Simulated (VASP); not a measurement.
# PbSe in VASP: further runs

One slab, PbSe, is run at these levels: PBEsol; tasks: surface energy.

Program: VASP 6.6.1. These are calculated values, not measurements. Logs are shortened: lines on timing, memory, paths and dates and some standing lists are left out, and cuts for length are marked.

### 1 The slab as given

The cell holds a slab with vacuum, 14 atoms: a = 4.310 Å, b = 4.310 Å, c = 38.284 Å, α = 90.00°, β = 90.00°, γ = 90.00°.

### 2 Surface energy, PBEsol

INCAR.step1

```
SYSTEM = PbSe
PREC = Accurate
ENCUT = 430
EDIFF = 1E-7
ISMEAR = 0
SIGMA = 0.02
LREAL = .False.
LASPH = .True.
ALGO = Normal
NELM = 120
LWAVE = .False.
LCHARG = .False.
GGA = PS
KPAR = 8
```

KPOINTS.step1

```
Automatic mesh
0
Gamma
  8 8 18
  0 0 0
```

POSCAR.step1

```
PbSe
1.0
    4.3096683404      0.0000000000      0.0000000000
    0.0000000000      4.3096683404      0.0000000000
    2.1548341701      2.1548341701      3.0473957081
Pb Se
1 1
Direct
    0.0000000000      0.0000000000      0.0000000000
    0.5000000000      0.5000000000      0.0000000000
```

INCAR.step2

```
SYSTEM = PbSe
PREC = Accurate
ENCUT = 430
EDIFF = 1E-7
ISMEAR = 0
SIGMA = 0.02
LREAL = .False.
LASPH = .True.
ALGO = Normal
NELM = 120
LWAVE = .False.
LCHARG = .False.
GGA = PS
KPAR = 8
LVHAR = .True.
LVACPOTAV = .True.
LDIPOL = .True.
IDIPOL = 3
DIPOL = 0.5 0.5 0.5
```

KPOINTS.step2

```
Automatic mesh
0
Gamma
  8 8 1
  0 0 0
```

POSCAR.step2

```
PbSe
1.0
    4.3096683404      0.0000000000      0.0000000000
    0.0000000000      4.3096683404      0.0000000000
    0.0000000000      0.0000000000     38.2843742490
Pb Se
7 7
Direct
    0.2500000000      0.2500000000      0.2612031722
    0.7500000000      0.7500000000      0.3408021148
    0.2500000000      0.2500000000      0.4204010574
    0.7500000000      0.7500000000      0.5000000000
    0.2499999999      0.2499999999      0.5795989426
    0.7499999999      0.7499999999      0.6591978852
    0.2499999999      0.2499999999      0.7387968278
    0.7500000000      0.7500000000      0.2612031722
    0.2500000000      0.2500000000      0.3408021148
    0.7500000000      0.7500000000      0.4204010574
    0.2500000000      0.2500000000      0.5000000000
    0.7499999999      0.7499999999      0.5795989426
    0.2499999999      0.2499999999      0.6591978852
    0.7499999999      0.7499999999      0.7387968278
```

Potentials or basis: VASP PAW PBE potentials, release 64 (Pb_d, Se).

Command:

```
$ cat potpaw_PBE.64/Pb_d/POTCAR potpaw_PBE.64/Se/POTCAR > POTCAR
$ cp INCAR.step1 INCAR
$ cp KPOINTS.step1 KPOINTS
$ cp POSCAR.step1 POSCAR
$ mpirun -np 8 vasp_std > vasp.out
$ rm WAVECAR CHG
$ cp INCAR.step2 INCAR
$ cp KPOINTS.step2 KPOINTS
$ cp POSCAR.step2 POSCAR
$ mpirun -np 8 vasp_std > vasp.out
```

OUTCAR:

```text
SYSTEM = PbSe
   PREC = Accurate
   ENCUT = 430
   EDIFF = 1E-7
   ISMEAR = 0
   LREAL = .False.
   LASPH = .True.
   NELM = 120
   GGA = PS

 ion  position               nearest neighbor table
   1  0.250  0.250  0.261-   8 3.05   8 3.05   8 3.05   8 3.05   9 3.05
   2  0.750  0.750  0.341-   9 3.05   9 3.05   9 3.05   9 3.05  10 3.05   8 3.05
   3  0.250  0.250  0.420-  10 3.05  10 3.05  10 3.05  10 3.05  11 3.05   9 3.05
   4  0.750  0.750  0.500-  11 3.05  11 3.05  11 3.05  11 3.05  12 3.05  10 3.05
   5  0.250  0.250  0.580-  12 3.05  12 3.05  12 3.05  12 3.05  13 3.05  11 3.05
   6  0.750  0.750  0.659-  13 3.05  13 3.05  13 3.05  13 3.05  14 3.05  12 3.05
   7  0.250  0.250  0.739-  14 3.05  14 3.05  14 3.05  14 3.05  13 3.05
   8  0.750  0.750  0.261-   1 3.05   1 3.05   1 3.05   1 3.05   2 3.05
   9  0.250  0.250  0.341-   2 3.05   2 3.05   2 3.05   2 3.05   3 3.05   1 3.05
  10  0.750  0.750  0.420-   3 3.05   3 3.05   3 3.05   3 3.05   4 3.05   2 3.05
  11  0.250  0.250  0.500-   4 3.05   4 3.05   4 3.05   4 3.05   5 3.05   3 3.05
  12  0.750  0.750  0.580-   5 3.05   5 3.05   5 3.05   5 3.05   6 3.05   4 3.05
  13  0.250  0.250  0.659-   6 3.05   6 3.05   6 3.05   6 3.05   7 3.05   5 3.05
  14  0.750  0.750  0.739-   7 3.05   7 3.05   7 3.05   7 3.05   6 3.05

  LATTYP: Found a simple tetragonal cell.
 ALAT       =     4.3096683404
 C/A-ratio  =     8.8833690264

  Lattice vectors:

 A1 = (   4.3096683404,   0.0000000000,   0.0000000000)
 A2 = (   0.0000000000,   4.3096683404,   0.0000000000)
 A3 = (   0.0000000000,   0.0000000000,  38.2843742490)

Analysis of symmetry for initial positions (statically):
=====================================================================
 Subroutine PRICEL returns:
 Original cell was already a primitive cell.

 Routine SETGRP: Setting up the symmetry group for a
 simple tetragonal supercell.

 Subroutine GETGRP returns: Found 16 space group operations
 (whereof  4 operations were pure point group operations)
 out of a pool of 16 trial point group operations.

The static configuration has the point symmetry C_2v.
 The point group associated with its full space group is D_4h.

Analysis of symmetry for dynamics (positions and initial velocities):
=====================================================================
 Subroutine PRICEL returns:
 Original cell was already a primitive cell.

 Routine SETGRP: Setting up the symmetry group for a
 simple tetragonal supercell.

 Subroutine GETGRP returns: Found 16 space group operations
 (whereof  4 operations were pure point group operations)
 out of a pool of 16 trial point group operations.

The dynamic configuration has the point symmetry C_2v.
 The point group associated with its full space group is D_4h.

 Subroutine INISYM returns: Found 16 space group operations
 (whereof  4 operations are pure point group operations),
 and found     1 'primitive' translations

----------------------------------------------------------------------------------------

                                     Primitive cell

  volume of cell :     711.0649

  direct lattice vectors                    reciprocal lattice vectors
     4.309668340  0.000000000  0.000000000     0.232036417  0.000000000  0.000000000
     0.000000000  4.309668340  0.000000000     0.000000000  0.232036417  0.000000000
     0.000000000  0.000000000 38.284374249     0.000000000  0.000000000  0.026120317

  length of vectors
     4.309668340  4.309668340 38.284374249     0.232036417  0.232036417  0.026120317

  position of ions in fractional coordinates (direct lattice)
     0.250000000  0.250000000  0.261203172
     0.750000000  0.750000000  0.340802115
     0.250000000  0.250000000  0.420401057
     0.750000000  0.750000000  0.500000000
     0.250000000  0.250000000  0.579598943
     0.750000000  0.750000000  0.659197885
     0.250000000  0.250000000  0.738796828
     0.750000000  0.750000000  0.261203172
     0.250000000  0.250000000  0.340802115
     0.750000000  0.750000000  0.420401057
     0.250000000  0.250000000  0.500000000
     0.750000000  0.750000000  0.579598943
     0.250000000  0.250000000  0.659197885
     0.750000000  0.750000000  0.738796828

  ion indices of the primitive-cell ions
   primitive index   ion index
                 1           1
                 2           2
                 3           3
                 4           4
                 5           5
                 6           6
                 7           7
                 8           8
                 9           9
                10          10
                11          11
                12          12
                13          13
                14          14

----------------------------------------------------------------------------------------

 KPOINTS: Automatic mesh

Automatic generation of k-mesh.
 Grid dimensions read from file:
 generate k-points for:    8    8    1

 Generating k-lattice:

  Cartesian coordinates                     Fractional coordinates (reciprocal lattice)
     0.029004552  0.000000000  0.000000000     0.125000000  0.000000000  0.000000000
     0.000000000  0.029004552  0.000000000     0.000000000  0.125000000  0.000000000
     0.000000000  0.000000000  0.026120317     0.000000000  0.000000000  1.000000000

  Length of vectors
     0.029004552  0.029004552  0.026120317

  Shift w.r.t. Gamma in fractional coordinates (k-lattice)
     0.000000000  0.000000000  0.000000000

 Subroutine IBZKPT returns following result:
 ===========================================

 Found     15 irreducible k-points:

 Following reciprocal coordinates:
            Coordinates               Weight
  0.000000  0.000000  0.000000      1.000000
  0.125000  0.000000  0.000000      4.000000
  0.250000  0.000000  0.000000      4.000000
  0.375000  0.000000  0.000000      4.000000
  0.500000  0.000000  0.000000      2.000000
  0.125000  0.125000  0.000000      4.000000
  0.250000  0.125000  0.000000      8.000000
  0.375000  0.125000  0.000000      8.000000
  0.500000  0.125000  0.000000      4.000000
  0.250000  0.250000  0.000000      4.000000
  0.375000  0.250000  0.000000      8.000000
  0.500000  0.250000  0.000000      4.000000
  0.375000  0.375000  0.000000      4.000000
  0.500000  0.375000  0.000000      4.000000
  0.500000  0.500000  0.000000      1.000000
   k-points           NKPTS =     15   k-points in BZ     NKDIM =     15   number of bands    NBANDS=     84
   number of dos      NEDOS =    301   number of ions     NIONS =     14
   total plane-waves  NPLWV = 243000
   dimension x,y,z NGX =    30 NGY =   30 NGZ =  270
   dimension x,y,z NGXF=    60 NGYF=   60 NGZF=  540
   ions per type =               7   7
   NGX,Y,Z   is equivalent  to a cutoff of  11.57, 11.57, 11.72 a.u.
   NGXF,Y,Z  is equivalent  to a cutoff of  23.15, 23.15, 23.45 a.u.
 SYSTEM =  PbSe
   PREC   = accura    normal or accurate (medium, high low for compatibility)
   ISTART =      0    job   : 0-new  1-cont  2-samecut
   ICHARG =      2    charge: 1-file 2-atom 10-const
   ISPIN  =      1    spin polarized calculation?
   LNONCOLLINEAR =      F non collinear calculations
   LSORBIT =      F    spin-orbit coupling
   LASPH  =      T    aspherical Exc in radial PAW
   ENCUT  =  430.0 eV  31.60 Ry    5.62 a.u.   7.29  7.29 64.73*2*pi/ulx,y,z
   NELM   =    120;   NELMIN=  2; NELMDL= -5     # of ELM steps
   EDIFF  = 0.1E-06   stopping-criterion for ELM
   LREAL  =      F    real-space projection
   EDIFFG = 0.1E-05   stopping-criterion for IOM
   NSW    =      0    number of steps for IOM
   IBRION =     -1    ionic relax: 0-MD 1-quasi-New 2-CG
   NFREE  =      0    steps in history (QN), initial steepest desc. (CG)
   ISIF   =      2    stress and relaxation
   ISYM   =      2    0-nonsym 1-usesym 2-fastsym
   POTIM  = 0.5000    time-step for ionic-motion
   TEBEG  =    0.0;   TEEND  =   0.0 temperature during run

   SCALEE = 1.0000    scale energy and forces
   PSTRESS=    0.0 pullay stress
   NELECT =     140.0000    total number of electrons
   NUPDOWN=      -1.0000    fix difference up-down
   EMIN   =  10.00;   EMAX   =-10.00  energy-range for DOS
   EFERMI =   0.00;   METHOD = LEGACY
   ISMEAR =     0;   SIGMA  =   0.02  broadening in eV -4-tet -1-fermi 0-gaus
   EFERMI_NEDOS =   21; number of points for ismear=-14 and -15
   IALGO  =     38    algorithm
   IMIX   =      4    mixing-type and parameters
     AMIX     =   0.40;   BMIX     =  1.00
     AMIX_MAG =   1.60;   BMIX_MAG =  1.00
  volume/ion in A,a.u.               =      50.79       342.75
  Fermi-wavevector in a.u.,A,eV,Ry     =   0.952389  1.799754 12.341097  0.907045
  Thomas-Fermi vector in A             =   2.080947
   LORBIT       =      0    0 simple, 1 ext, 2 COOP (PROOUT), +10 PAW based schemes
   GGA     = PS    functional components
   LHFCALC =     F    Hartree Fock is set to
   AEXX    =    0.0000 exact exchange contribution
   IVDW    =     0    specifies the selected vdW correction
   LEPSILON=     F    determine dielectric tensor
   LRPA    =     F    only Hartree local field effects (RPA)

   CSHIFT  =0.1000    complex shift for real part using Kramers Kronig

   OMEGAMAX=  -1.0    maximum frequency
 non-spin polarized calculation
 Gauss-broadening in eV      SIGMA  =   0.02
  energy-cutoff  :      430.00
  volume of cell :      711.06
 maximum number of plane-waves:     14457
 NGX is ok and might be reduce to    30
   NGX = 15   NGY = 15   NGZ =129

 added-field ion interaction         -0.000000 eV  (added to PSCEN)

 number of electron     140.0000009 magnetization

 DIPCOR: dipole corrections for dipol
 direction  3 min pos     1,
 dipolmoment           0.000000      0.000000      0.000000 electrons x Angstroem
 Tr[quadrupol]      -311.616810

 energy correction for charged system         0.000000 eV

 dipol+quadrupol energy correction           -0.000000 eV

 added-field ion interaction          0.000000 eV  (added to PSCEN)

 Free energy of the ion-electron system (eV)
  ---------------------------------------------------
  ext. energy  EPLUGINS =         0.00000000
  ---------------------------------------------------
  free energy    TOTEN  =       -61.71751203 eV

  energy without entropy =      -61.71751203  energy(sigma->0) =      -61.71751203

 E-fermi :   0.9201     XC(G=0):  -5.7603

 val. band max:        0.8211209484   @ k =   0.5000   0.0000   0.0000
 cond. band min:       1.2773219983   @ k =   0.5000   0.0000   0.0000
 fundamental gap:      0.4562010499
 Fermi energy:         0.9201057333

 k-point     1 :       0.0000    0.0000    0.0000
  band No.  band energies     occupation
      1     -16.0029      2.00000
      2     -15.9950      2.00000
      3     -15.9847      2.00000
      4     -15.9527      2.00000
      5     -15.8994      2.00000
      6     -15.8994      2.00000
[... 1264 lines left out ...]
     81       5.4680      0.00000
     82       5.8774      0.00000
 [bands above 82 left out]

------------------------ aborting loop because EDIFF is reached ----------------------------------------

  FORCE on cell =-STRESS in cart. coord.  units (eV):
  Direction    XX          YY          ZZ          XY          YZ          ZX
  --------------------------------------------------------------------------------------
  -------------------------------------------------------------------------------------
  Total       -0.7417586     -0.7417586     -2.6978856      0.0000000      0.0000000      0.0000000
  in kB       -1.6713365     -1.6713365     -6.0788981      0.0000000      0.0000000      0.0000000
  external PRESSURE =      -3.1405237 kB  Pullay stress =       0.0000000 kB

 VOLUME and BASIS-vectors are now :
 -----------------------------------------------------------------------------
  energy-cutoff  :      430.00
  volume of cell :      711.06
      direct lattice vectors                 reciprocal lattice vectors
     4.309668340  0.000000000  0.000000000     0.232036417  0.000000000  0.000000000
     0.000000000  4.309668340  0.000000000     0.000000000  0.232036417  0.000000000
     0.000000000  0.000000000 38.284374249     0.000000000  0.000000000  0.026120317

 POSITION                                       TOTAL-FORCE (eV/Angst)
 -----------------------------------------------------------------------------------
      1.07742      1.07742     10.00000        -0.000000      0.000000      0.397669
      3.23225      3.23225     13.04740         0.000000      0.000000     -0.342269
      1.07742      1.07742     16.09479         0.000000     -0.000000      0.045617
      3.23225      3.23225     19.14219         0.000000     -0.000000     -0.000000
      1.07742      1.07742     22.18958         0.000000     -0.000000     -0.045617
      3.23225      3.23225     25.23698        -0.000000      0.000000      0.342269
      1.07742      1.07742     28.28437        -0.000000     -0.000000     -0.397669
      3.23225      3.23225     10.00000         0.000000     -0.000000      0.155159
      1.07742      1.07742     13.04740        -0.000000     -0.000000     -0.326692
      3.23225      3.23225     16.09479         0.000000     -0.000000      0.071250
      1.07742      1.07742     19.14219         0.000000     -0.000000     -0.000000
      3.23225      3.23225     22.18958         0.000000      0.000000     -0.071250
      1.07742      1.07742     25.23698        -0.000000     -0.000000      0.326692
      3.23225      3.23225     28.28437        -0.000000     -0.000000     -0.155159
 -----------------------------------------------------------------------------------
    total drift:                               -0.000002     -0.000002      0.000001

  FREE ENERGIE OF THE ION-ELECTRON SYSTEM (eV)
  ---------------------------------------------------
  free  energy   TOTEN  =       -61.7175120298 eV

  energy  without entropy=      -61.7175120298  energy(sigma->0) =      -61.71751203

 vacuum level on the upper side and lower side of the slab         5.159         5.159
```

Wall time 2.7 min (8 MPI ranks of AMD EPYC 9R45 (Zen 5), shared host); peak memory 0.8 GiB.

What came out:

| Item | Value |
| --- | --- |
| Free energy | -61.7175 eV |
| Largest force | 0.398 eV/Å |
| Band gap on the k mesh | 0.46 eV, direct |
| Ionisation potential of the upper face | 4.34 eV |

Forces on the atoms (eV/Å):
```
Pb   0.000  0.000  0.398
Pb   0.000  0.000 -0.342
Pb   0.000  0.000  0.046
Pb   0.000  0.000  0.000
Pb   0.000  0.000 -0.046
Pb   0.000  0.000  0.342
Pb   0.000  0.000 -0.398
Se   0.000  0.000  0.155
Se   0.000  0.000 -0.327
Se   0.000  0.000  0.071
Se   0.000  0.000  0.000
Se   0.000  0.000 -0.071
Se   0.000  0.000  0.327
Se   0.000  0.000 -0.155
```

Levels at points of the mesh, in eV from the valence-band top:
```tsv
k point	band 68	band 69	band 70	band 71	band 72	band 73
(0.00, 0.00, 0.00)	-1.59	-1.02	-0.84	1.76	2.26	2.54
(0.50, 0.00, 0.00)	-0.16	-0.09	0.00	0.46	0.53	0.89
(0.50, 0.50, 0.00)	-1.31	-1.24	-0.69	1.81	2.44	2.63
```

Caveat: the PAW data sets were made with another functional, which shifts forces and pressure a little; spin-orbit coupling is left out, which as a rule narrows the gap of such compounds by several tenths of an eV.

[end of part 1 of 2]
